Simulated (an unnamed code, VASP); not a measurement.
# Cross-check of Al2O3 (amorphous Al2O3) between VASP and the unnamed code

Wanted: the spread between two codes on one cell, functional and k mesh. Of the first pair: The structure shown is the start of the unnamed-code relaxation below; VASP solves that cell, so the two are compared at the walk's first step.

Program: the unnamed code. Level of theory: plane waves, with VASP 6.6.1 beside it; PBE. Results are calculated unless marked as measured.

**1. The starting structure**

The cell holds 155 atoms: 62 Al and 93 O. Its edges and angles: a = 12.487 Å, b = 12.646 Å, c = 12.738 Å, α = 91.3°, β = 91.3°, γ = 90.2°. As first built, before any earlier steps moved the atoms or strained the cell (in the runner's words): 155 atoms (62 Al, 93 O) placed at random at 2.7 g/cm^3, melted at 5000 K for 10 ps at fixed volume with the Morse and Coulomb pair potential with partial charges (Pedone, Malavasi, Menziani, Cormack and Segre, J. Phys. Chem. B 110, 11780 (2006)). Quenched from 5000 K to 300 K at 20 K/ps and fixed volume, held 5 ps, then minimised at fixed cell.

**2. The unnamed code: relaxation, PBE**

The unnamed code runs on its default PAW (the set named soft_2) files.

The two programs are compared at the cell with which this relaxation starts, whose forces are those of its first step.

File input.yaml:

```yaml
crystal:
  lattice:
    - [12.48659, -0.01931, -0.14399]
    - [-0.01931, 12.64529, -0.14963]
    - [-0.14399, -0.14963, 12.73676]
  atoms:
    - { symbol: Al, position: [0.31219, 0.67262, 0.01563] }
    - { symbol: Al, position: [0.85424, 0.93009, 0.46889] }
    - { symbol: Al, position: [0.19098, 0.59063, 0.81657] }
    - { symbol: Al, position: [0.43743, 0.88019, 0.53005] }
    - { symbol: Al, position: [0.02743, 0.75427, 0.68273] }
    - { symbol: Al, position: [0.57071, 0.34989, 0.94595] }
    - { symbol: Al, position: [0.94181, 0.8288, 0.89213] }
    - { symbol: Al, position: [0.05569, 0.58, 0.47609] }
    - { symbol: Al, position: [0.25308, 0.23875, 0.41326] }
    - { symbol: Al, position: [0.84355, 0.24914, 0.24354] }
    - { symbol: Al, position: [0.43104, 0.92697, 0.25976] }
    - { symbol: Al, position: [0.62644, 0.70625, 0.57848] }
    - { symbol: Al, position: [0.19175, 0.05426, 0.17567] }
    - { symbol: Al, position: [0.21004, 0.21809, 0.9792] }
    - { symbol: Al, position: [0.44414, 0.4339, 0.48967] }
    - { symbol: Al, position: [0.07852, 0.32243, 0.56899] }
    - { symbol: Al, position: [0.32288, 0.00853, 0.97021] }
    - { symbol: Al, position: [0.9391, 0.03054, 0.16834] }
    - { symbol: Al, position: [0.18844, 0.85425, 0.53108] }
    - { symbol: Al, position: [0.78454, 0.88238, 0.73968] }
    - { symbol: Al, position: [0.60994, 0.54747, 0.35009] }
    - { symbol: Al, position: [0.58331, 0.72548, 0.78488] }
    - { symbol: Al, position: [0.62113, 0.30635, 0.34025] }
    - { symbol: Al, position: [0.401, 0.65985, 0.24509] }
    - { symbol: Al, position: [0.75064, 0.92824, 0.02105] }
    - { symbol: Al, position: [0.27233, 0.0048, 0.39691] }
    - { symbol: Al, position: [0.04716, 0.17405, 0.76519] }
    - { symbol: Al, position: [0.46736, 0.19791, 0.47635] }
    - { symbol: Al, position: [0.07545, 0.41621, 0.27684] }
    - { symbol: Al, position: [0.2406, 0.1163, 0.6174] }
[... 119 atom lines left out ...]
    - { symbol: O, position: [0.82112, 0.41225, 0.51212] }
    - { symbol: O, position: [0.70661, 0.39491, 0.92643] }
    - { symbol: O, position: [0.59366, 0.34521, 0.21171] }
    - { symbol: O, position: [0.07808, 0.50657, 0.8571] }
    - { symbol: O, position: [0.74103, 0.60402, 0.59027] }
    - { symbol: O, position: [0.3343, 0.15227, 0.94298] }
kpoints:
  mp_grid: { grid: [1, 1, 1] }
hamiltonian:
  xc: pbe
scf:
  occupations: { method: fixed }
output:
  forces: true
  eigenvalues: true
  stress: true
relax:
  f_tol: 0.05
  max_steps: 70
```

Started as:

```bash
> dft run input.yaml --threads 4 --pin off --max-ram 8192MiB --backend cpu --events-out ev --progress --plain --runs-dir out
```

Numbers of over 12 decimals in the logs are rounded to 6 here.

Log:

```text
Warning: output.stress: scf.convergence.dr2_threshold = 1e-7 eV (the SCF's general default) is looser than the 1.08e-8 eV advised for a printed stress (1e-10 eV for each atom of the cell: 155, of which 108 are counted). What an SCF threshold leaves in a stress goes as its square root, and in the free energy as the threshold itself, and one threshold admits the most on a small cell: [figures from the program's tests c [...]
Engine: dft, aarch64-unknown-linux-gnu
Pseudopotentials: kind: paw
Pseudopotential: Al, paw, valence charge 3, recommended cutoff 420 eV (normal), Al.paw
Pseudopotential: O, paw, valence charge 6, recommended cutoff 420 eV (normal), O.paw
Functional definition: PBE
  parameter kappa = 0.804
  parameter beta = 0.066725
  exchange = pbe_x(kappa = kappa, mu = beta*pi^2/3)
  correlation = pbe_c(beta = beta)
Crystal: 155 atoms, lattice volume = 2010.543 Å³
Basis set: ecut = 420 eV, 39273 PW (Γ), exchange–correlation on 180×180×180 points (8 copies of the dense FFT grid, shifted against one another)
Bands: 527, of which v1, the nominal top of the filled ones, is band 372 counted from 1 (371 counted from 0)
Symmetry: 1 space group operations
Space group: P1 (ITA 1), of the structure as read, at distance tolerance 1.3e-4 Å
k-points: 1
Non-local potential: Al, projectors of the file, l = 0: 2, l = 1: 2, l = 2: 1
Non-local potential: O, projectors of the file, l = 0: 2, l = 1: 2, l = 2: 1
PAW form: soft (Blöchl's): semilocal exchange-correlation on the pseudo side does not see the compensation charge
PAW one-centre angular grid: Al, 110 points (default); XC on 64 Gauss nodes
PAW one-centre angular grid: O, 110 points (default); XC on 64 Gauss nodes
Initial density: superposition of atomic densities (neutral atoms: chi_scale 0, normalization atom), corrected by the library's trained network
Initial wavefunctions: pseudopotential atomic-orbital guess
Functional: x = pbe(κ = 0.804, μ = 0.219515), c = pbe(β = 0.066725)
SCF iter   1: F=—  HF=-86305.053156 eV  |F-HF|=—  |Δ(HF+E_count)|=         —  Δρ=2.23e-3  dr2=1.73e-1  ethr=1.77e-3  ⟨swp⟩=5.0  Hψ=1893  notcnv=0  defer=151
preconditioner: auto → Resta (q_TF=auto, 2.312 Å⁻¹)  ε∞=3.3  [insulator: Δε(μ)=2.890 eV  Ē_g=14.793 eV  n_scr=436 (ndim 8)  ℏωp=22.6 eV  f_vac=0.081  ε∞_Penn≈3.3]
SCF iter   2: F=—  HF=-86305.039033 eV  |F-HF|=—  |Δ(HF+E_count)|=   1.41e-2  Δρ=1.27e-3  dr2=4.19e-2  ethr=2.32e-5  ⟨swp⟩=2.0  Hψ=981  notcnv=0  defer=153
SCF iter   3: F=—  HF=-86305.041406 eV  |F-HF|=—  |Δ(HF+E_count)|=   2.37e-3  Δρ=5.78e-4  dr2=1.26e-2  ethr=5.64e-6  ⟨swp⟩=3.0  Hψ=687  notcnv=0  defer=153
SCF iter   4: F=—  HF=-86305.040329 eV  |F-HF|=—  |Δ(HF+E_count)|=   1.08e-3  Δρ=1.82e-4  dr2=7.87e-4  ethr=1.69e-6  ⟨swp⟩=3.0  Hψ=662  notcnv=0  defer=153
SCF iter   5: F=—  HF=-86305.040524 eV  |F-HF|=—  |Δ(HF+E_count)|=   1.95e-4  Δρ=1.36e-4  dr2=3.04e-4  ethr=1.06e-7  ⟨swp⟩=2.0  Hψ=683  notcnv=0  defer=153
SCF iter   6: F=-86305.040508 eV  HF=-86305.040500 eV  |F-HF|=8.06e-6  |Δ(HF+E_count)|=   2.36e-5  Δρ=3.01e-5  dr2=2.04e-5  ethr=8.40e-9  ⟨swp⟩=14.0  Hψ=3525  notcnv=0
SCF 1 converged in 6 iterations: F = -86305.040508 eV  dr2 = 2.04e-5
  greatest PAW one-centre occupation: 0.861 electrons in one spin orbital (limit 2), on the O atom at site 130 (counted from 0), in its partial waves of l = 0
relax step   1: F+E_penalty+E_count = -86305.04050802 eV  Δ(F+E_penalty+E_count) = +0.000e0 eV  max|allowed force component| = 6.305e-1 eV/Å  Δτ_max = 0.0000 Å  (6 SCF iters, dr2 threshold 6.25e-5 eV, accepted)
Initial density: handed on by an earlier stage of this run
Initial wavefunctions: those handed on with the density
iter 1 solved again at ethr=2.99e-5 eV; its pass at ethr=3.10e-3 eV (dr2=2.23e-1 eV) is discarded
SCF iter   1: F=—  HF=-86305.642186 eV  |F-HF|=—  |Δ(HF+E_count)|=         —  Δρ=3.61e-3  dr2=2.26e-1  ethr=2.99e-5  ⟨swp⟩=1.0  Hψ=1559  notcnv=0  defer=150
[...]
- { symbol: Al, position: [0.765586, 0.467552, 0.625092] }
    - { symbol: Al, position: [0.668983, 0.816822, 0.408546] }
    - { symbol: Al, position: [0.173332, 0.631729, 0.235750] }
    - { symbol: Al, position: [0.656506, 0.090984, 0.854116] }
    - { symbol: Al, position: [0.853343, 0.664324, 0.520986] }
    - { symbol: Al, position: [0.995584, 0.00132438, 0.623753] }
    - { symbol: Al, position: [0.603573, 0.774415, 0.168199] }
    - { symbol: Al, position: [0.821928, 0.378671, 0.010454] }
    - { symbol: Al, position: [0.072567, 0.033744, 0.961335] }
    - { symbol: Al, position: [0.539234, 0.334626, 0.688462] }
    - { symbol: Al, position: [0.410095, 0.571947, 0.656931] }
    - { symbol: Al, position: [0.070357, 0.867521, 0.297325] }
    - { symbol: Al, position: [0.240054, 0.316720, 0.189370] }
    - { symbol: Al, position: [0.494480, 0.836795, 0.982833] }
    - { symbol: O, position: [0.093219, 0.585215, 0.106714] }
    - { symbol: O, position: [0.108584, 0.545581, 0.330843] }
    - { symbol: O, position: [0.554450, 0.981794, 0.254735] }
    - { symbol: O, position: [0.449447, 0.941267, 0.647442] }
    - { symbol: O, position: [0.901872, 0.351445, 0.895103] }
    - { symbol: O, position: [0.731730, 0.202706, 0.797682] }
    - { symbol: O, position: [0.767036, 0.283247, 0.359445] }
    - { symbol: O, position: [0.573229, 0.826640, 0.511092] }
    - { symbol: O, position: [0.322139, 0.787362, 0.539651] }
    - { symbol: O, position: [0.376698, 0.563992, 0.512752] }
    - { symbol: O, position: [0.296027, 0.634184, 0.147400] }
    - { symbol: O, position: [0.930106, 0.093321, 0.732393] }
    - { symbol: O, position: [0.805436, 0.268682, 0.101853] }
    - { symbol: O, position: [0.648221, 0.643552, 0.117855] }
    - { symbol: O, position: [0.720862, 0.00734744, 0.755541] }
    - { symbol: O, position: [0.497665, 0.302569, 0.824073] }
    - { symbol: O, position: [0.238598, 0.566532, 0.948890] }
    - { symbol: O, position: [0.811181, 0.884251, 0.906778] }
    - { symbol: O, position: [0.110157, 0.086494, 0.669476] }
    - { symbol: O, position: [0.304545, 0.585390, 0.737966] }
    - { symbol: O, position: [0.399110, 0.926065, 0.404806] }
    - { symbol: O, position: [0.832211, 0.495202, 0.081756] }
    - { symbol: O, position: [0.074524, 0.979448, 0.210454] }
    - { symbol: O, position: [0.860092, 0.430435, 0.722820] }
[...]
- { symbol: O, position: [0.455964, 0.698626, 0.016652] }
    - { symbol: O, position: [0.293802, 0.667559, 0.333451] }
    - { symbol: O, position: [0.814693, 0.410140, 0.504322] }
    - { symbol: O, position: [0.703114, 0.385849, 0.921978] }
    - { symbol: O, position: [0.592794, 0.357314, 0.222587] }
    - { symbol: O, position: [0.075140, 0.510604, 0.813312] }
    - { symbol: O, position: [0.743805, 0.602120, 0.588886] }
    - { symbol: O, position: [0.332148, 0.153839, 0.936532] }
```

Wall time 3.7 min (4 threads of Arm Neoverse V2, shared host); peak memory 2.9 GiB.

Reading the cycles: dr2 is the Hartree energy of the density residual (eV), the measure of convergence; HF is the Harris–Foulkes estimate of the energy, which meets the free energy F at convergence.

**3. VASP: single point, PBE, start cell, pair 1**

The same cell, functional and mesh now go to VASP, with its own data sets.

Lines of VASP's logs that name or quote its potential files are left out.

File INCAR:

```
SYSTEM = Al2O3
PREC = Accurate
ENCUT = 520
EDIFF = 1E-06
NELM = 120
ISMEAR = 0
SIGMA = 0.01
LREAL = Auto
ALGO = Normal
GGA = PE
NBANDS = 480
LORBIT = 11
LWAVE = .FALSE.
LCHARG = .FALSE.
ISIF = 2
LASPH = .TRUE.
GGA_COMPAT = .FALSE.
EFERMI = MIDGAP
```

File POSCAR:

```
Al2O3
1.0
   12.4865900000     -0.0193100000     -0.1439900000
   -0.0193100000     12.6452900000     -0.1496300000
   -0.1439900000     -0.1496300000     12.7367600000
Al O
62 93
Direct
    0.3121940486      0.6726194049      0.0156316726
    0.8542425011      0.9300898448      0.4688925379
    0.1909795362      0.5906287167      0.8165714764
    0.4374307170      0.8801899998      0.5300475536
    0.0274271652      0.7542719077      0.6827333594
    0.5707133525      0.3498901876      0.9459494475
    0.9418073001      0.8287967656      0.8921282723
    0.0556878714      0.5800034806      0.4760868869
    0.2530807198      0.2387468177      0.4132577499
    0.8435512452      0.2491386302      0.2435424360
    0.4310385972      0.9269689232      0.2597573957
    0.6264427072      0.7062514794      0.5784813323
    0.1917530717      0.0542563920      0.1756670385
    0.2100418714      0.2180870573      0.9792032114
    0.4441393319      0.4338963564      0.4896673514
    0.0785206067      0.3224326028      0.5689870715
    0.3228796437      0.0085334346      0.9702128562
    0.9390977748      0.0305427959      0.1683387932
    0.1884394301      0.8542472694      0.5310812493
    0.7845412481      0.8823781387      0.7396776209
    0.6099408670      0.5474735886      0.3500924771
    0.5833076981      0.7254800366      0.7848812456
    0.6211310033      0.3063516590      0.3402494867
    0.4010007925      0.6598517227      0.2450916652
    0.7506416817      0.9282384375      0.0210475202
    0.2723276321      0.0047961009      0.3969086405
    0.0471578318      0.1740494605      0.7651893635
    0.4673582375      0.1979077093      0.4763462484
    0.0754488731      0.4162087581      0.2768397300
    0.2405976977      0.1162984122      0.6173976265
[... 119 atom lines left out ...]
    0.8211209218      0.4122470886      0.5121175035
    0.7066078569      0.3949111911      0.9264314494
    0.5936569119      0.3452069575      0.2117127100
    0.0780833953      0.5065724272      0.8570972257
    0.7410314676      0.6040218036      0.5902663553
    0.3342962376      0.1522664536      0.9429807066
```

File KPOINTS:

```
Automatic mesh
0
Gamma
1 1 1
0 0 0
```

The projector-augmented-wave data sets are Al and O (PBE family, release 64).

Started as:

```bash
> export OMP_NUM_THREADS=3
> mpirun -np 1 vasp_gam
```

Log:

```text
[banner, memory and clock lines left out]
running    1 mpi-ranks, on    1 nodes
[...]
Offloading initialized ...    1 GPUs detected
[...]
LDA part: xc-table for (Slater+PW92), standard interpolation
 POSCAR, INCAR and KPOINTS ok, starting setup
[...]
entering main loop
       N       E                     dE             d eps       ncg     rms          rms(c)
DAV:   1     0.634966406558E+04    0.63497E+04   -0.42198E+05   976   0.150E+03
DAV:   2    -0.676903602394E+03   -0.70266E+04   -0.67819E+04  1200   0.351E+02
DAV:   3    -0.129095089607E+04   -0.61405E+03   -0.60936E+03  1120   0.110E+02
DAV:   4    -0.130367940331E+04   -0.12729E+02   -0.12665E+02  1128   0.173E+01
[...]
DAV:  16    -0.113568282219E+04    0.11376E-04   -0.15415E-04  1112   0.359E-02    0.209E-02
DAV:  17    -0.113568282027E+04    0.19135E-05   -0.76905E-05  1152   0.169E-02    0.870E-03
DAV:  18    -0.113568282058E+04   -0.30502E-06   -0.90745E-06  1104   0.519E-03
   1 F= -.11356828E+04 E0= -.11356828E+04  d E =0.000000E+00
```

From OUTCAR (step 3):

```text
  Total     -104.6182510   -103.9154304   -107.0909004      0.2042190      0.0683965     -0.5449152
  in kB      -83.3690085    -82.8089394    -85.3394327      0.1627397      0.0545043     -0.4342363
  external PRESSURE =     -83.8391269 kB  Pullay stress =       0.0000000 kB

  FREE ENERGIE OF THE ION-ELECTRON SYSTEM (eV)
  ---------------------------------------------------
  free  energy   TOTEN  =     -1135.6828205767 eV

  energy  without entropy=    -1135.6828205767  energy(sigma->0) =    -1135.68282058

[... 3 further parts left out ...]
[key lines of the parts left out:]
E-fermi :   4.1047
```

The run ends at a pressure of -8.38 GPa, with forces up to 0.67 eV/Å.

**4. Comparison**

Known differences besides the potentials themselves: fixed occupations in the unnamed code, narrow Gaussian smearing in VASP; the cutoff is 420 eV in the unnamed code and 520 eV in VASP (PREC = Accurate, projectors in real space). Total energies have different zeros and are not compared.

Forces on 10 of the 155 atoms, those with the largest forces and the largest differences (eV/Å; atoms numbered as in POSCAR):

| atom | unnamed code x, y, z | VASP x, y, z |
| --- | --- | --- |
| Al18 | 0.318, -0.022, -0.326 | 0.300, -0.022, -0.301 |
| Al23 | 0.013, 0.000, -0.255 | 0.032, -0.011, -0.227 |
| Al34 | 0.029, 0.206, -0.169 | 0.025, 0.188, -0.145 |
| O67 | -0.284, 0.433, -0.117 | -0.282, 0.439, -0.112 |
| O110 | -0.423, 0.362, 0.213 | -0.422, 0.367, 0.209 |
| O112 | 0.346, -0.122, 0.435 | 0.345, -0.111, 0.420 |
| O120 | 0.430, 0.329, 0.049 | 0.429, 0.326, 0.048 |
| O125 | -0.124, -0.232, -0.630 | -0.126, -0.227, -0.622 |
| O131 | 0.459, -0.368, 0.300 | 0.453, -0.366, 0.290 |
| O152 | -0.338, 0.176, 0.451 | -0.337, 0.184, 0.437 |

The forces differ by 8.3 meV/Å r.m.s., which is 4.9 % of the r.m.s. force of 0.169 eV/Å (both taken over all components).

**5. The unnamed code: relaxation, PBE**

This run makes the geometry at which the two programs are then compared.

The structure compared here is the end of the unnamed-code relaxation.

This is the run of step 2 again, met here at its other cell.

**6. VASP: single point, PBE, relaxed atoms in a fixed cell, pair 2**

The same cell, functional and mesh now go to VASP, with its own data sets.

Changes to INCAR since step 3:

```diff
@@ -2,3 +2,3 @@
 PREC = Accurate
-ENCUT = 520
+ENCUT = 600
 EDIFF = 1E-06
```

File POSCAR:

```
Al2O3
1.0
   12.4865900000     -0.0193100000     -0.1439900000
   -0.0193100000     12.6452900000     -0.1496300000
   -0.1439900000     -0.1496300000     12.7367600000
Al O
62 93
Direct
    0.3079900000      0.6725300000      0.0149900000
    0.8537700000      0.9286400000      0.4651100000
    0.1895900000      0.5905300000      0.8134300000
    0.4381200000      0.8757000000      0.5295300000
    0.0291100000      0.7576000000      0.6842600000
    0.5688800000      0.3483800000      0.9484900000
    0.9436800000      0.8325200000      0.8975400000
    0.0562200000      0.5764100000      0.4786700000
    0.2512000000      0.2391000000      0.4204100000
    0.8363500000      0.2404000000      0.2406900000
    0.4298000000      0.9274700000      0.2693400000
    0.6282600000      0.7035200000      0.5766000000
    0.1970500000      0.0515600000      0.1709200000
    0.2098900000      0.2202900000      0.9788300000
    0.4436000000      0.4361000000      0.4945200000
    0.0744200000      0.3186300000      0.5689400000
    0.3242500000      0.0109400000      0.9647900000
    0.9444000000      0.0279500000      0.1678200000
    0.1914000000      0.8595800000      0.5310400000
    0.7908600000      0.8798700000      0.7324700000
    0.6091100000      0.5463100000      0.3488100000
    0.5866100000      0.7273200000      0.7839200000
    0.6218100000      0.3095000000      0.3445900000
    0.3987700000      0.6611900000      0.2434300000
    0.7476000000      0.9297800000      0.0211300000
    0.2700100000      0.0096900000      0.3992700000
    0.0474100000      0.1695800000      0.7631900000
    0.4650400000      0.2035000000      0.4748900000
    0.0791300000      0.4145200000      0.2850600000
    0.2386900000      0.1160500000      0.6192500000
[... 119 atom lines left out ...]
    0.8146900000      0.4101400000      0.5043200000
    0.7031100000      0.3858500000      0.9219800000
    0.5927900000      0.3573100000      0.2225900000
    0.0751400000      0.5106000000      0.8133100000
    0.7438000000      0.6021200000      0.5888900000
    0.3321500000      0.1538400000      0.9365300000
```

KPOINTS is that of step 3.

Log:

```text
[... set-up lines as in an earlier step ...]
 entering main loop
       N       E                     dE             d eps       ncg     rms          rms(c)
DAV:   1     0.685363431663E+04    0.68536E+04   -0.45780E+05   976   0.168E+03
DAV:   2    -0.625658015026E+03   -0.74793E+04   -0.72162E+04  1200   0.369E+02
DAV:   3    -0.129540718695E+04   -0.66975E+03   -0.66472E+03  1136   0.116E+02
DAV:   4    -0.130955342102E+04   -0.14146E+02   -0.14082E+02  1136   0.183E+01
[...]
DAV:  17    -0.113708794632E+04    0.21928E-05   -0.77700E-05  1152   0.176E-02    0.965E-03
DAV:  18    -0.113708794651E+04   -0.18779E-06   -0.10763E-05  1096   0.556E-03    0.554E-03
DAV:  19    -0.113708794593E+04    0.58374E-06   -0.18402E-06   760   0.435E-03
   1 F= -.11370879E+04 E0= -.11370879E+04  d E =0.000000E+00
```

OUTCAR, selected parts (step 6):

```text
  Total      -74.1550513    -73.4516493    -63.6199240     -0.3095519      4.0211824     -0.0220676
  in kB      -59.0932562    -58.5327237    -50.6979417     -0.2466781      3.2044312     -0.0175854
  external PRESSURE =     -56.1079738 kB  Pullay stress =       0.0000000 kB

  FREE ENERGIE OF THE ION-ELECTRON SYSTEM (eV)
  ---------------------------------------------------
  free  energy   TOTEN  =     -1137.0879459271 eV

  energy  without entropy=    -1137.0879459271  energy(sigma->0) =    -1137.08794593

[... 1 part as in an earlier step ...]

[... 2 further parts left out ...]
[key lines of the parts left out:]
E-fermi :   4.0550
```

The run ends at a pressure of -5.61 GPa, with forces up to 0.051 eV/Å.

**7. Differences**

What differs besides the data sets and the points named for the pairs above, as far as they apply: the cutoff is 420 eV in the unnamed code and 600 eV in VASP (PREC = Accurate, projectors in real space). Total energies have different zeros and are not compared.

The two programs side by side:

| quantity | unnamed code | VASP | difference |
| --- | --- | --- | --- |
| pressure (GPa) | -5.31 | -5.61 | +0.30 |
| gap on the k mesh (eV) | 3.028 | 3.009 | +0.019 |

The largest component of a force difference here is 26 meV/Å. A gap on the mesh is an upper bound, since the band edges may lie between its points.

**8. Results**

| Property | Result |
| --- | --- |
| r.m.s. force difference (single point, PBE, start cell, pair 1) | 8.3 meV/Å |
| difference in gap on the k mesh (single point, PBE, relaxed atoms in a fixed cell, pair 2) | 0.019 eV |
| r.m.s. force difference (single point, PBE, relaxed atoms in a fixed cell, pair 2) | 8.7 meV/Å |

In words: The r.m.s. force difference is 8.7 meV/Å (single point, PBE, relaxed atoms in a fixed cell, pair 2), within the 12 meV/Å picked in this series as the mark of a large difference. How closely two codes agree says nothing of how well the functional describes the real material.

[Lines on the potential files, build, host, timing and source positions are cut from VASP's logs without a mark.]

[Logs are printed without paths, hosts, clocks, repeated set-up lines and the standing remarks that a program may print on its own settings, such as how far it seeks lower states.]

[Hosts, paths, dates, database ids (printed as entryN), source tags and the programs' standing remarks are cut or masked in the printed files.]

[VASP runs that did not converge can be left out without a line of their own.]
